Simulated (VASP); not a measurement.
Set up this calculation in VASP 6.6.1, as the native input.

```yaml
Task: single point
Functional: PBEsol
Potentials_or_basis: VASP PAW PBE potentials, release 64 (Ga_d, Pt)
Cutoff: 520 eV
k_mesh: 8 × 8 × 8
Occupations: gaussian, width 0.1 eV
Spin: no spin polarisation
Dipole_correction: no
Further_INCAR_settings: ALGO = Fast; EDIFF = 1e-07; NBANDS = 56
```

The structure of GaPt lies in POSCAR:

```
GaPt
1.0
    4.9025204304      0.0000000000      0.0000000000
    0.0000000000      4.9025204304      0.0000000000
    0.0000000000      0.0000000000      4.9025204304
Ga Pt
4 4
Direct
    0.0931698199      0.0931698199      0.0931698199
    0.4068301801      0.9068301801      0.5931698199
    0.9068301801      0.5931698199      0.4068301801
    0.5931698199      0.4068301801      0.9068301801
    0.3981862122      0.3981862122      0.3981862122
    0.1018137878      0.6018137878      0.8981862122
    0.6018137878      0.8981862122      0.1018137878
    0.8981862122      0.1018137878      0.6018137878
```

These files were run (other wordings do the same):

INCAR

```
SYSTEM = GaPt
ALGO     = Fast           ! electronic algorithm
EDIFF    = 1E-7           ! SCF threshold, eV
ENCUT    = 520            ! plane-wave cutoff, eV
GGA      = PS             ! functional
ISIF     = 2              ! what is computed and relaxed
ISMEAR   = 0              ! smearing method
LASPH    = .True.         ! aspherical terms in the spheres
LCHARG   = .False.        ! write CHGCAR
LREAL    = .False.        ! projectors in reciprocal space
LWAVE    = .False.        ! write WAVECAR
NBANDS   = 56             ! bands
NELM     = 80             ! most SCF steps
PREC     = Accurate       ! precision mode
SIGMA    = 0.1            ! smearing width, eV
```

KPOINTS

```
k-points
0
Gamma
  8 8 8
  0 0 0
```

Potentials or basis: VASP PAW PBE potentials, release 64 (Ga_d, Pt).

The run is started by

```sh
$ cat potpaw_PBE.64/Ga_d/POTCAR potpaw_PBE.64/Pt/POTCAR > POTCAR
$ mpirun -np 1 vasp_std > vasp.out
```

It gave:

The pressure is 0.1 GPa and the largest force is 0.004 eV/Å. The band gap on the k mesh is zero (bands 46 and 47 overlap by 1.19 eV).

Caveat: the PAW data sets were made with another functional, which shifts forces and pressure a little; spin-orbit coupling is left out, which moves the levels of the heavy elements.

Wall time 2.6 min on 1 thread of Intel(R) Xeon(R) 6975P-C (Granite Rapids) (shared host), peak memory 0.35 GiB.
